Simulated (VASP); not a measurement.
# Sc6FeTe2 (P-62m) in VASP: relaxation of the atoms with PBEsol

Aim: the relaxation of the atoms of Sc6FeTe2 with PBEsol.

All numbers are computed with VASP 6.6.1; they aren't measurements. Logs are shortened: lines on timing, memory, paths and dates and some standing lists are left out, and cuts for length are marked.

## 1. The cell of the first run

It takes space group P-62m (No. 189, hexagonal). The conventional cell has a = 7.732 Å, b = 7.732 Å, c = 3.848 Å, α = 90.00°, β = 90.00°, γ = 120.00°. Sc (site symmetry m2m) has 2 Fe at 2.65 Å and 2 Te at 3.02 Å and 8 Sc at 3.16 to 3.47 Å within 3.5 Å. Sc (site symmetry m2m) has 1 Fe at 3.02 Å and 4 Te at 3.07 Å and 12 Sc at 3.26 to 4.14 Å within 4.2 Å. Within 3.5 Å of Fe (site symmetry -62m) lie 9 Sc at 2.65 to 3.02 Å. Te (site symmetry -6) has 9 Sc at 3.02 to 3.07 Å and 2 Te at 3.85 Å within 4.0 Å.

## 2. Relaxation of the atoms, PBEsol

Contents of INCAR:

```
ALGO = Fast
EDIFF = 1E-6
EDIFFG = -0.01
ENCUT = 520
GGA = PS
IBRION = 2
ISIF = 2
ISMEAR = 0
KPAR = 4
LASPH = T
LCHARG = F
LREAL = F
LWAVE = F
NELM = 60
NSW = 60
PREC = Accurate
SIGMA = 0.1
```

Contents of KPOINTS:

```
k-points
0
Gamma
  6 6 10
```

Contents of POSCAR:

```
Sc6FeTe2
1.0
    7.7316354258      0.0000000000      0.0000000000
   -3.8658177129      6.6957926915      0.0000000000
    0.0000000000      0.0000000000      3.8481860300
Sc Fe Te
6 1 2
Direct
    0.2363149700      0.0000000000      0.5000000000
    0.7636850300      0.7636850300      0.5000000000
    0.0000000000      0.2363149700      0.5000000000
    0.6100369300      0.0000000000      0.0000000000
    0.3899630700      0.3899630700      0.0000000000
    0.0000000000      0.6100369300      0.0000000000
    0.0000000000      0.0000000000      0.0000000000
    0.3333333300      0.6666666700      0.5000000000
    0.6666666700      0.3333333300      0.5000000000
```

Potentials or basis: VASP PAW PBE potentials, release 64 (Sc_sv, Fe, Te).

The run is started by

```console
$ cat potpaw_PBE.64/Sc_sv/POTCAR potpaw_PBE.64/Fe/POTCAR potpaw_PBE.64/Te/POTCAR > POTCAR
$ mpirun -np 4 vasp_std > vasp.out
```

OUTCAR:

```text
EDIFF = 1E-6
   EDIFFG = -0.01
   ENCUT = 520
   GGA = PS
   IBRION = 2
   ISIF = 2
   ISMEAR = 0
   LASPH = T
   LREAL = F
   NELM = 60
   NSW = 60
   PREC = Accurate

 ion  position               nearest neighbor table
   1  0.236  0.000  0.500-   7 2.65   7 2.65   8 3.02   9 3.02   2 3.16   3 3.16   5 3.26   5 3.26
                             6 3.26   6 3.26
   2  0.764  0.764  0.500-   7 2.65   7 2.65   9 3.02   8 3.02   3 3.16   1 3.16   4 3.26   4 3.26
                             6 3.26   6 3.26
   3  0.000  0.236  0.500-   7 2.65   7 2.65   9 3.02   8 3.02   2 3.16   1 3.16   4 3.26   4 3.26
                             5 3.26   5 3.26
   4  0.610  0.000  0.000-   7 3.02   9 3.07   9 3.07   8 3.07   8 3.07   2 3.26   2 3.26   3 3.26
                             3 3.26
   5  0.390  0.390  0.000-   7 3.02   8 3.07   8 3.07   9 3.07   9 3.07   1 3.26   1 3.26   3 3.26
                             3 3.26
   6  0.000  0.610  0.000-   7 3.02   8 3.07   8 3.07   9 3.07   9 3.07   1 3.26   1 3.26   2 3.26
                             2 3.26
   7  0.000  0.000  0.000-   2 2.65   3 2.65   2 2.65   3 2.65   1 2.65   1 2.65   6 3.02   5 3.02
                             4 3.02
   8  0.333  0.667  0.500-   1 3.02   3 3.02   2 3.02   6 3.07   6 3.07   4 3.07   4 3.07   5 3.07
                             5 3.07
   9  0.667  0.333  0.500-   3 3.02   1 3.02   2 3.02   4 3.07   4 3.07   6 3.07   6 3.07   5 3.07
                             5 3.07

  LATTYP: Found a hexagonal cell.
 ALAT       =     7.7316354258
 C/A-ratio  =     0.4977195403

  Lattice vectors:

 A1 = (   7.7316354258,   0.0000000000,   0.0000000000)
 A2 = (  -3.8658177129,   6.6957926915,   0.0000000000)
 A3 = (   0.0000000000,   0.0000000000,   3.8481860300)

Analysis of symmetry for initial positions (statically):
=====================================================================
 Subroutine PRICEL returns:
 Original cell was already a primitive cell.

 Routine SETGRP: Setting up the symmetry group for a
 hexagonal supercell.

 Subroutine GETGRP returns: Found 12 space group operations
 (whereof 12 operations were pure point group operations)
 out of a pool of 24 trial point group operations.

The static configuration has the point symmetry D_3h.

Analysis of symmetry for dynamics (positions and initial velocities):
=====================================================================
 Subroutine PRICEL returns:
 Original cell was already a primitive cell.

 Routine SETGRP: Setting up the symmetry group for a
 hexagonal supercell.

 Subroutine GETGRP returns: Found 12 space group operations
 (whereof 12 operations were pure point group operations)
 out of a pool of 24 trial point group operations.

The dynamic configuration has the point symmetry D_3h.

 Subroutine INISYM returns: Found 12 space group operations
 (whereof 12 operations are pure point group operations),
 and found     1 'primitive' translations

----------------------------------------------------------------------------------------

                                     Primitive cell

  volume of cell :     199.2184

  direct lattice vectors                    reciprocal lattice vectors
     7.731635426  0.000000000  0.000000000     0.129338742  0.074673758  0.000000000
    -3.865817713  6.695792692  0.000000000     0.000000000  0.149347515  0.000000000
     0.000000000  0.000000000  3.848186030     0.000000000  0.000000000  0.259862697

  length of vectors
     7.731635426  7.731635426  3.848186030     0.149347515  0.149347515  0.259862697

  position of ions in fractional coordinates (direct lattice)
     0.236314970  0.000000000  0.500000000
     0.763685030  0.763685030  0.500000000
     0.000000000  0.236314970  0.500000000
     0.610036930  0.000000000  0.000000000
     0.389963070  0.389963070  0.000000000
     0.000000000  0.610036930  0.000000000
     0.000000000  0.000000000  0.000000000
     0.333333330  0.666666670  0.500000000
     0.666666670  0.333333330  0.500000000

  ion indices of the primitive-cell ions
   primitive index   ion index
                 1           1
                 2           2
                 3           3
                 4           4
                 5           5
                 6           6
                 7           7
                 8           8
                 9           9

----------------------------------------------------------------------------------------

 KPOINTS: k-points

Automatic generation of k-mesh.
 Grid dimensions read from file:
 generate k-points for:    6    6   10

 Generating k-lattice:

  Cartesian coordinates                     Fractional coordinates (reciprocal lattice)
     0.021556457  0.012445626  0.000000000     0.166666667  0.000000000  0.000000000
     0.000000000  0.024891253  0.000000000     0.000000000  0.166666667  0.000000000
     0.000000000  0.000000000  0.025986270     0.000000000  0.000000000  0.100000000

  Length of vectors
     0.024891253  0.024891253  0.025986270

  Shift w.r.t. Gamma in fractional coordinates (k-lattice)
     0.000000000  0.000000000  0.000000000

 Subroutine IBZKPT returns following result:
 ===========================================

 Found     42 irreducible k-points:

 Following reciprocal coordinates:
            Coordinates               Weight
  0.000000  0.000000  0.000000      1.000000
  0.166667 -0.000000  0.000000      6.000000
  0.333333 -0.000000  0.000000      6.000000
  0.500000  0.000000  0.000000      3.000000
  0.166667  0.166667  0.000000      6.000000
  0.333333  0.166667  0.000000     12.000000
[... 16 lines left out ...]
  0.166667 -0.000000  0.300000     12.000000
  0.333333 -0.000000  0.300000     12.000000
 [... further k-points ...]
   k-points           NKPTS =     42   k-points in BZ     NKDIM =     42   number of bands    NBANDS=     51
   number of dos      NEDOS =    301   number of ions     NIONS =      9
   total plane-waves  NPLWV = 108000
   dimension x,y,z NGX =    60 NGY =   60 NGZ =   30
   dimension x,y,z NGXF=   120 NGYF=  120 NGZF=   60
   ions per type =               6   1   2
   NGX,Y,Z   is equivalent  to a cutoff of  12.90, 12.90, 12.96 a.u.
   NGXF,Y,Z  is equivalent  to a cutoff of  25.80, 25.80, 25.92 a.u.
 SYSTEM =  unknown system
   PREC   = accura    normal or accurate (medium, high low for compatibility)
   ISTART =      0    job   : 0-new  1-cont  2-samecut
   ICHARG =      2    charge: 1-file 2-atom 10-const
   ISPIN  =      1    spin polarized calculation?
   LNONCOLLINEAR =      F non collinear calculations
   LSORBIT =      F    spin-orbit coupling
   LASPH  =      T    aspherical Exc in radial PAW
   ENCUT  =  520.0 eV  38.22 Ry    6.18 a.u.  14.38 14.38  7.16*2*pi/ulx,y,z
   NELM   =     60;   NELMIN=  2; NELMDL= -5     # of ELM steps
   EDIFF  = 0.1E-05   stopping-criterion for ELM
   LREAL  =      F    real-space projection
   EDIFFG = -.1E-01   stopping-criterion for IOM
   NSW    =     60    number of steps for IOM
   IBRION =      2    ionic relax: 0-MD 1-quasi-New 2-CG
   NFREE  =      1    steps in history (QN), initial steepest desc. (CG)
   ISIF   =      2    stress and relaxation
   ISYM   =      2    0-nonsym 1-usesym 2-fastsym
   POTIM  = 0.5000    time-step for ionic-motion
   TEBEG  =    0.0;   TEEND  =   0.0 temperature during run
   PSTRESS=    0.0 pullay stress
   NELECT =      86.0000    total number of electrons
   NUPDOWN=      -1.0000    fix difference up-down
   EMIN   =  10.00;   EMAX   =-10.00  energy-range for DOS
   EFERMI =   0.00;   METHOD = LEGACY
   ISMEAR =     0;   SIGMA  =   0.10  broadening in eV -4-tet -1-fermi 0-gaus
   EFERMI_NEDOS =   21; number of points for ismear=-14 and -15
   IALGO  =     68    algorithm
   IMIX   =      4    mixing-type and parameters
     AMIX     =   0.40;   BMIX     =  1.00
     AMIX_MAG =   1.60;   BMIX_MAG =  1.00
  volume/ion in A,a.u.               =      22.14       149.38
  Fermi-wavevector in a.u.,A,eV,Ry     =   1.237270  2.338101 20.828305  1.530837
  Thomas-Fermi vector in A             =   2.371844
   LORBIT       =      0    0 simple, 1 ext, 2 COOP (PROOUT), +10 PAW based schemes
   GGA     = PS    functional components
   LHFCALC =     F    Hartree Fock is set to
   AEXX    =    0.0000 exact exchange contribution
   IVDW    =     0    specifies the selected vdW correction
   LEPSILON=     F    determine dielectric tensor
   LRPA    =     F    only Hartree local field effects (RPA)
 conjugate gradient relaxation of ions
 non-spin polarized calculation
 RMM-DIIS sequential band-by-band and
 Gauss-broadening in eV      SIGMA  =   0.10
  energy-cutoff  :      520.00
  volume of cell :      199.22
 maximum number of plane-waves:      5438
 NGX is ok and might be reduce to    60
   NGX = 29   NGY = 29   NGZ = 15

--------------------------------------- Ionic step        1  -------------------------------------------

 number of electron      85.9999995 magnetization

 Free energy of the ion-electron system (eV)
  ---------------------------------------------------
  ext. energy  EPLUGINS =         0.00000000
  ---------------------------------------------------
  free energy    TOTEN  =       -61.49182192 eV

  energy without entropy =      -61.43871698  energy(sigma->0) =      -61.46526945

------------------------ aborting loop because EDIFF is reached ----------------------------------------

  FORCE on cell =-STRESS in cart. coord.  units (eV):
  Direction    XX          YY          ZZ          XY          YZ          ZX
  --------------------------------------------------------------------------------------
  -------------------------------------------------------------------------------------
  Total       -5.2416375     -5.2416375     -6.5317685      0.0000000      0.0000000      0.0000000
  in kB      -42.1549075    -42.1549075    -52.5305492      0.0000000      0.0000000      0.0000000
  external PRESSURE =     -45.6134547 kB  Pullay stress =       0.0000000 kB
[... 286 lines left out ...]
  energy  without entropy=      -61.4939885650  energy(sigma->0) =      -61.51899556

--------------------------------------- Ionic step        8  -------------------------------------------

 number of electron      85.9999995 magnetization

 Free energy of the ion-electron system (eV)
  ---------------------------------------------------
  ext. energy  EPLUGINS =         0.00000000
  ---------------------------------------------------
  free energy    TOTEN  =       -61.54610735 eV

  energy without entropy =      -61.49441369  energy(sigma->0) =      -61.52026052

 E-fermi :   5.8319     XC(G=0): -10.5265

 val. band max:        5.8318655897   @ k =   0.1667  -0.0000   0.0000
 cond. band min:       5.8423822614   @ k =   0.3333   0.3333   0.2000
 fundamental gap:      0.0105166717
 Fermi energy:         5.8319468401

 k-point     1 :       0.0000    0.0000    0.0000
  band No.  band energies     occupation
      1     -43.8459      2.00000
      2     -43.8435      2.00000
      3     -43.8435      2.00000
      4     -43.2501      2.00000
      5     -43.2212      2.00000
      6     -43.2212      2.00000
[... 1285 lines left out ...]
     50       7.0220      0.00000
     51       7.2491      0.00000

 [... further k-points ...]
[... 5 lines left out ...]
  --------------------------------------------------------------------------------------
  -------------------------------------------------------------------------------------
  Total       -4.6241630     -4.6241630     -5.5075907      0.0000000     -0.0000000      0.0000000
  in kB      -37.1889820    -37.1889820    -44.2937872      0.0000000     -0.0000000      0.0000000
  external PRESSURE =     -39.5572504 kB  Pullay stress =       0.0000000 kB
[... 24 lines left out ...]
  FREE ENERGIE OF THE ION-ELECTRON SYSTEM (eV)
  ---------------------------------------------------
  free  energy   TOTEN  =       -61.5461073537 eV

  energy  without entropy=      -61.4944136908  energy(sigma->0) =      -61.52026052

 reached required accuracy - stopping structural energy minimisation
```

Wall time 11 min (4 MPI ranks of Intel Xeon Platinum 8488C (Sapphire Rapids), shared host); peak memory 0.6 GiB.

What came out:

| Property | Result |
| --- | --- |
| Free energy | -61.5461 eV |
| Energy gained by relaxing | 6.0 meV/atom |
| Ionic steps | 8 |
| Pressure after relaxing | -4.0 GPa |
| Largest force after relaxing | 0.007 eV/Å |
| Band gap on the k mesh | zero (bands 43 and 44 overlap by 0.45 eV) |

Forces on the atoms (eV/Å):
```
Sc   0.000  0.000  0.000
Sc   0.000  0.000  0.000
Sc   0.000  0.000  0.000
Sc   0.007  0.000  0.000
Sc  -0.004 -0.006  0.000
Sc  -0.004  0.006  0.000
Fe   0.000  0.000  0.000
Te   0.000  0.000  0.000
Te   0.000  0.000  0.000
```

The path:
| step | energy change (eV) | largest force (eV/Å) | pressure (GPa) |
| --- | --- | --- | --- |
| 1 | 0.0000 | 0.4724 | -4.56 |
| 2 | -0.0326 | 0.2448 | -4.35 |
| 3 | -0.0478 | 0.1159 | -4.05 |
| 4 | -0.0479 | 0.1110 | -4.03 |
| 5 | -0.0505 | 0.0857 | -4.02 |
| 6 | -0.0536 | 0.0338 | -3.98 |
| 7 | -0.0522 | 0.0655 | -3.89 |
| 8 | -0.0543 | 0.0072 | -3.96 |

Final structure:
```
CELL_PARAMETERS angstrom
7.73164 0.00000 0.00000
-3.86582 6.69579 0.00000
0.00000 0.00000 3.84819
ATOMIC_POSITIONS crystal
Sc 0.23070 0.00000 0.50000
Sc 0.76930 0.76930 0.50000
Sc 0.00000 0.23070 0.50000
Sc 0.61780 0.00000 0.00000
Sc 0.38220 0.38220 0.00000
Sc 0.00000 0.61780 0.00000
Fe 0.00000 0.00000 0.00000
Te 0.33333 0.66667 0.50000
Te 0.66667 0.33333 0.50000
```

Caveat: the PAW data sets were made with another functional, which shifts forces and pressure a little; spin-orbit coupling is left out, which moves the levels of the heavy elements; the run has no spin polarisation.
